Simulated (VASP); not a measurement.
Crystal: SnAs.

```xyz
2
Lattice="0.0000 2.8769 2.8769 2.8769 0.0000 2.8769 2.8769 2.8769 0.0000" Properties=species:S:1:pos:R:3 pbc="T T T"
Sn    2.8769    2.8769    2.8769
As    0.0000    0.0000    0.0000
```

The cell is a database's computed one.

* Program: VASP 6.6.1
* Task: relaxation of cell and atoms
* Functional: PBE
* Potentials or basis: VASP PAW PBE potentials, release 64 (Sn_d, As)
* Cutoff: 600 eV
* k mesh: 16 × 16 × 16
* Occupations: gaussian, width 0.1 eV
* Spin: no spin polarisation

At the start: pressure 1.9 GPa; volume 23.81 Å³/atom.

Q: Where does the relaxation end?

A: Over 3 steps the energy falls by 3.7 meV/atom and the volume is 24.48 Å³/atom (+2.8 %); space group Fm-3m (No. 225, to 0.05 Å).

Step by step:
| step | energy change (eV) | largest force (eV/Å) | pressure (GPa) | volume (Å³) |
| --- | --- | --- | --- | --- |
| 1 | 0.0000 | 0.0000 | 1.86 | 47.62 |
| 2 | -0.0060 | 0.0000 | -0.53 | 49.55 |
| 3 | -0.0075 | 0.0000 | 0.00 | 48.95 |

Final structure:
```
Sn As
1.0
     0.00000    2.90343    2.90343
     2.90343    0.00000    2.90343
     2.90343    2.90343    0.00000
Sn As
1 1
Direct
  0.50000 0.50000 0.50000
  0.00000 0.00000 0.00000
```

Time and hardware: the PBE cell relaxation behind this (2 atoms in its input) needed 1.9 min on one MPI rank of Intel Xeon 6975P-C (Granite Rapids). Launch command: `mpirun -np 1 vasp_std > vasp.out`. The host was shared with other jobs, which can slow a run.
